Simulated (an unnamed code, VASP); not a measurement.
# AlAs in two plane-wave programs, part 2 of 2

One calculation is typed for both programs; each brings its own data sets. How far apart do they land? The cell is taken from a series of runs on this material, whose earlier steps may have relaxed, scaled, displaced or heated it; both programs get it as it stands.

VASP 6.6.1 and the unnamed code.

So far: The structure; VASP: zone-centre phonons, PBE.

## Step 3: unnamed code: zone-centre phonons, PBE

Level of this step: the unnamed code beside VASP: Kohn-Sham DFT, plane waves, PBE (unnamed code).

The unnamed code runs on its PAW soft_1 files.

The same cell, functional and mesh now go to the unnamed code, which takes its cutoff from its data sets.

Input file input.yaml:

```yaml
crystal:
  lattice:
    - [0.0, 2.8464044809, 2.9212996667]
    - [2.8464044809, 0.0, 2.9212996667]
    - [2.8464044809, 2.8464044809, 0.0]
  atoms:
    - { symbol: Al, position: [0.0, 0.0, 0.0] }
    - { symbol: As, position: [0.75, 0.75, 0.75] }
kpoints:
  mp_grid: { grid: [12, 12, 12] }
hamiltonian:
  xc: pbe
  pseudopotentials: { kind: paw, paw: { folder: soft_1 } }
scf:
  occupations: { method: fixed }
output:
  eigenvalues: true
phonons:
  method: dfpt
  dielectric: true
  rigid_motions: translations
```

Started as:

```sh
$ dft run input.yaml --threads 4 --pin off --max-ram 10240MiB --backend cpu --events-out ev --progress --plain --runs-dir out
```

Numbers of over 12 decimals in the logs are rounded to 6 here.

The log of the run:

```text
Engine: dft, aarch64-unknown-linux-gnu
Pseudopotentials: kind: paw
Pseudopotential: Al, paw, valence charge 3, recommended cutoff 420 eV (normal), soft_1/Al.paw
Pseudopotential: As, paw, valence charge 15, recommended cutoff 420 eV (normal), soft_1/As.paw
Functional definition: PBE
  parameter kappa = 0.804
  parameter beta = 0.066725
  exchange = pbe_x(kappa = kappa, mu = beta*pi^2/3)
  correlation = pbe_c(beta = beta)
Crystal: 2 atoms, lattice volume = 47.337 Å³
Basis set: ecut = 420 eV, 909 PW (Γ), exchange–correlation on 60×60×60 points (8 copies of the dense FFT grid, shifted against one another)
Bands: 13, of which v1, the nominal top of the filled ones, is band 9 counted from 1 (8 counted from 0)
Symmetry: 8 space group operations
k-points: 868 of 1728 (irreducible under 1 space group operation, time reversal used)
Non-local potential: Al, projectors of the file, l = 0: 2, l = 1: 2, l = 2: 1
Non-local potential: As, projectors of the file, l = 0: 2, l = 1: 2, l = 2: 3, l = 3: 1
PAW form: soft (Blöchl's): semilocal exchange-correlation on the pseudo side does not see the compensation charge
PAW one-centre angular grid: Al, 110 points (default); XC on 64 Gauss nodes
PAW one-centre angular grid: As, 590 points (default); XC on 64 Gauss nodes
Initial density: superposition of atomic densities (chi_scale 0.1, normalization cell, long waves kept (reshape's long-wave potential 0.00 eV rms))
Initial wavefunctions: pseudopotential atomic-orbital guess
Functional: x = pbe(κ = 0.804, μ = 0.219515), c = pbe(β = 0.066725)
SCF iter   1: F=—  HF=-5394.737508 eV  |F-HF|=—  |Δ(HF+E_count)|=         —  Δρ=3.48e-2  dr2=6.51e-1  ethr=3.10e-3  ⟨swp⟩=4.6  Hψ=58089  notcnv=0  defer=1531
preconditioner: auto → none  [insulator: Δε(μ)=1.782 eV  Ē_g=9.866 eV  n_scr=14 (ndim 8)  ℏωp=15.3 eV  f_vac=0.000  ε∞_Penn≈3.4]
SCF iter   2: F=—  HF=-5394.630051 eV  |F-HF|=—  |Δ(HF+E_count)|=   1.07e-1  Δρ=1.61e-2  dr2=9.13e-2  ethr=3.10e-3  ⟨swp⟩=2.1  Hψ=20304  notcnv=0  defer=1613
SCF iter   3: F=—  HF=-5394.622701 eV  |F-HF|=—  |Δ(HF+E_count)|=   7.35e-3  Δρ=4.26e-3  dr2=1.01e-2  ethr=5.07e-4  ⟨swp⟩=3.0  Hψ=20928  notcnv=0  defer=1641
SCF iter   4: F=—  HF=-5394.619999 eV  |F-HF|=—  |Δ(HF+E_count)|=   2.70e-3  Δρ=7.65e-4  dr2=1.45e-4  ethr=5.62e-5  ⟨swp⟩=2.0  Hψ=20835  notcnv=0  defer=1735
SCF iter   5: F=—  HF=-5394.620046 eV  |F-HF|=—  |Δ(HF+E_count)|=   4.69e-5  Δρ=2.01e-4  dr2=7.70e-6  ethr=8.06e-7  ⟨swp⟩=2.3  Hψ=15564  notcnv=0  defer=1735
SCF iter   6: F=—  HF=-5394.620053 eV  |F-HF|=—  |Δ(HF+E_count)|=   6.77e-6  Δρ=2.17e-5  dr2=1.18e-7  ethr=4.28e-8  ⟨swp⟩=2.1  Hψ=13991  notcnv=0
SCF iter   7: F=—  HF=-5394.620053 eV  |F-HF|=—  |Δ(HF+E_count)|=   1.97e-7  Δρ=1.71e-6  dr2=1.67e-9  ethr=6.57e-10  ⟨swp⟩=2.0  Hψ=19096  notcnv=0
SCF iter   8: F=-5394.620053 eV  HF=-5394.620053 eV  |F-HF|=2.64e-11  |Δ(HF+E_count)|=   1.86e-9  Δρ=2.01e-7  dr2=1.90e-11  ethr=1.00e-12  ⟨swp⟩=8.2  Hψ=69110  notcnv=0
SCF 1 converged in 8 iterations: F = -5394.620053 eV  dr2 = 1.90e-11
  greatest PAW one-centre occupation: 0.999 electrons in one spin orbital (limit 2), on the As atom at site 1 (counted from 0), in its partial waves of l = 2
NSCF: frozen V_eff on 3 k-points
DFPT response loops at Γ: preconditioner auto → none (the input reference at scf.mixing.eps_inf says where Resta's filter doesn't serve); β = 0.50; Broyden in place of MSR1
── the response to a field inside a basis, on 12×12×12 k-points: an SCF that follows is theirs, and a resumed run solves both again ──
Bands: 10, of which v1, the nominal top of the filled ones, is band 9 counted from 1 (8 counted from 0)
k-points: 468 of 1728 (irreducible under 2 space group operations, time reversal used)
Initial density: handed on by an earlier stage of this run
Initial wavefunctions: pseudopotential atomic-orbital guess (no wavefunctions were taken with the density)
Eigensolver: Dense (468 Hₖ)
SCF iter   1: F=—  HF=-5394.618946 eV  |F-HF|=—  |Δ(HF+E_count)|=         —  Δρ=6.55e-5  dr2=7.45e-7  ethr=1.00e-1
preconditioner: auto → none  [insulator: Δε(μ)=1.518 eV  Ē_g=7.530 eV  n_scr=14 (ndim 8)  ℏωp=15.3 eV  f_vac=0.007  ε∞_Penn≈5.1]
SCF iter   2: F=—  HF=-5394.618947 eV  |F-HF|=—  |Δ(HF+E_count)|=   8.16e-7  Δρ=3.63e-5  dr2=2.56e-7  ethr=4.14e-9
SCF iter   3: F=-5394.618947 eV  HF=-5394.618947 eV  |F-HF|=1.11e-8  |Δ(HF+E_count)|=   3.89e-7  Δρ=8.34e-6  dr2=2.63e-8  ethr=1.42e-9
SCF 1 converged in 3 iterations: F = -5394.618947 eV  dr2 = 2.63e-8
DFPT response loops at Γ: mixed as the last ones told, above
WARN: field response: ε∞ stands inside a basis, on 12×12×12 points; the force constants stand on the 12×12×12 k-mesh, whose period is 12.87 times the interband length at k = (0.0000, 0.0000, 0.0000), direct gap 1.672 eV, under 14: take them and everything formed from them as unconverged, and compare with a denser kpoints.mp_grid
SCF converged after 8 iterations
Free energy (F): -5394.620053 eV
Harris-Foulkes:  -5394.620053 eV  (|F-HF|=2.64e-11)
Internal energy: -5394.620053 eV  (E = F + TS)
E sigma→0 (E₀):  -5394.620053 eV
Fermi energy:    5.704154 eV
--- Per-component energies (eV) ---
  E_band       = -278.337958
  E_kinetic    = 119.734337
  E_local      = -2412.919515  (includes V_loc(G=0)·N_el)
  E_nonlocal   = -383.293193
  E_hartree    = 1308.322891
  E_xc         = -107.781903
  E_vxc        = -102.510166  (∫ρ·V_xc dr)
  E_paw        = -2482.965507  (= ΣΔE_a)
  E_vpaw       = -115.995477  (= ΣTr[D̂ρ^β])
  E_aug_tail   = -0.000007  (compensation charges beyond the density's cutoff)
  E_ewald      = -1435.717156
  E_smearing   = -0.000000  (= −TS)
  E_closure    = -0.000000  (closes the sum)
  Σ components = -5394.620053   (vs F -5394.620053, Δ=0.00e0)
--- Band table (eV; the first three rows and the last of 868) ---
  k-point 0: bands = [... 5 lower, -5.9670, 5.5741, 5.7042, 5.7042, 7.3759, 9.8785, 9.8785, 9.9219]
  k-point 1: bands = [... 5 lower, -5.9023, 4.8646, 5.5429, 5.6367, 7.9385, 9.9569, 10.0110, 10.0674]
  k-point 2: bands = [... 5 lower, -5.7144, 3.5909, 5.3491, 5.4717, 8.2615, 10.2928, 10.3131, 10.6888]
  k-point 867: bands = [... 5 lower, -4.6488, 0.2880, 4.7675, 4.9719, 7.6380, 10.2376, 10.4182, 13.3367]
--- Phonons (Γ-DFPT): 4 representative perturbations + reference, on 868 of 1728 k-points (Σ response iterations 12) ---
  k mesh reduced under 1 symmetry operation, with k and −k counted as one. Each operation leaves every solved perturbation unchanged. A smaller set is not considered because the run solves the response to a homogeneous field
  ASR residual: 1.140e-4 → 0.000e0 eV/Å²; symmetrization residual: 1.761e-6 eV/Å²
  ASR residual per site (eV/Å²): 1.70e-5 1.14e-4
  Γ frequencies (cm⁻¹): 0.00 0.00 0.00 341.46 341.46 343.39
  ε∞ (high-frequency dielectric tensor):
        9.516460    -0.000000    -0.000000
       -0.000000     9.516460    -0.000000
       -0.000000    -0.000000     9.665028
  ε⁰ (static dielectric tensor: ions relaxed, cell fixed):
       11.554955    -0.000000    -0.000000
       -0.000000    11.554955    -0.000000
       -0.000000    -0.000000    11.917641
  ε⁰ − ε∞ (ionic part):
        2.038495     0.000000    -0.000000
        0.000000     2.038495    -0.000000
       -0.000000    -0.000000     2.252612
  softest optical mode at Γ: 341.46 cm⁻¹; the repairs (sum rule, projections) moved no ω² at Γ by more than (0.72 cm⁻¹)²
  Born effective charges Z* (e; rows j = field, columns β = displacement):
    site 0:
         2.12976    0.00000   -0.00000
         0.00000    2.12976    0.00000
        -0.00000   -0.00000    2.25143
    site 1:
        -2.12976   -0.00000    0.00000
        -0.00000   -2.12976   -0.00000
         0.00000    0.00000   -2.25143
  Z* charge neutrality: 1.378e-3 e pre-enforcement
  solved inside a basis spanned on kpoints, on 12×12×12 k-points, its susceptibility summed on 16×16×16: ε∞ is read to err by 2.9e-2, Z* by 1.7e-2 e (field_mesh: kpoints solves on kpoints); Z* is corrected for what the basis lacks
  optical modes at Γ without the LO–TO term, one row a degenerate level:
      ω (cm⁻¹)  modes    IR ((D/Å)²/amu)
        341.46      2            10.5504
        343.39      1             5.8951
  optical modes at Γ + LO–TO along q̂ = [1.0000, 0.0000, 0.0000]:
      ω (cm⁻¹)  modes    IR ((D/Å)²/amu)
        341.46      1             5.2752
        343.39      1             5.8951
        376.26      1             5.2752
  optical modes at Γ + LO–TO along q̂ = [0.0000, 1.0000, 0.0000]:
      ω (cm⁻¹)  modes    IR ((D/Å)²/amu)
        341.46      1             5.2752
        343.39      1             5.8951
        376.26      1             5.2752
  optical modes at Γ + LO–TO along q̂ = [0.0000, 0.0000, 1.0000]:
      ω (cm⁻¹)  modes    IR ((D/Å)²/amu)
        341.46      2            10.5504
        381.31      1             5.8951
```

It took 1.9 min on 4 threads of Arm Neoverse V2, shared host; peak memory 2.1 GiB.

## Step 4: Differences

Known differences besides the potentials themselves: fixed occupations in the unnamed code, narrow Gaussian smearing in VASP; VASP's response is taken on the typed mesh, the unnamed code refines its own for the field response alone; the data sets hold 18 valence electrons in the unnamed code (on its PAW soft_1 files) and 8 in VASP; the cutoff is 420 eV in the unnamed code and 500 eV in VASP. Total energies have different zeros and are not compared.

Compared:

```
                                     quantity  unnamed  VASP  difference
                                        ε∞ xx    9.52   9.60     -0.91 %
                                        ε∞ yy    9.52   9.60     -0.91 %
                                        ε∞ zz    9.66   9.74     -0.77 %
Born charge of Al1 (mean of the diagonal) (e)    2.17   2.16       +0.01
Born charge of As2 (mean of the diagonal) (e)   -2.17  -2.16       -0.01
                   optical mode 1 to 2 (cm⁻¹)   341.5  342.8     -0.40 %
                        optical mode 3 (cm⁻¹)   343.4  344.8     -0.41 %
```

Modes are paired by rising frequency, not by their patterns, so a pair may set unlike modes beside each other; they are those without the splitting of longitudinal modes.

## Step 5: Outcome

```yaml
r_m_s_difference_of_the_optical_zone_centre_modes_each_program_s_sorted_by_frequency_zone_centre_phonons_pbe: 1.4 cm⁻¹
difference_in_eps_infinity_xx_zone_centre_phonons_pbe: -0.9 %
```

**Reading.** The r.m.s. difference of the optical zone-centre modes, each program's sorted by frequency is 1.4 cm⁻¹ (zone-centre phonons, PBE). The data sets hold unlike numbers of valence electrons (18 in the unnamed code and 8 in VASP), so part of the differences may come from the potentials. Among the rows given in per cent, the largest difference of the zone-centre phonons, PBE pair is in ε∞ xx, -0.9 %. Such differences can come from data sets, numerical settings and the points named under the comparisons, not from the functional's error against experiment.

[Lines on the potential files, build, host, timing and source positions are cut from VASP's logs without a mark.]

[Logs are printed without paths, hosts, clocks, repeated set-up lines and the standing remarks that a program may print on its own settings, such as how far it seeks lower states.]

[Hosts, paths, dates, database ids (printed as entryN), source tags and the programs' standing remarks are cut or masked in the printed files.]

[VASP runs that did not converge can be left out without a line of their own.]
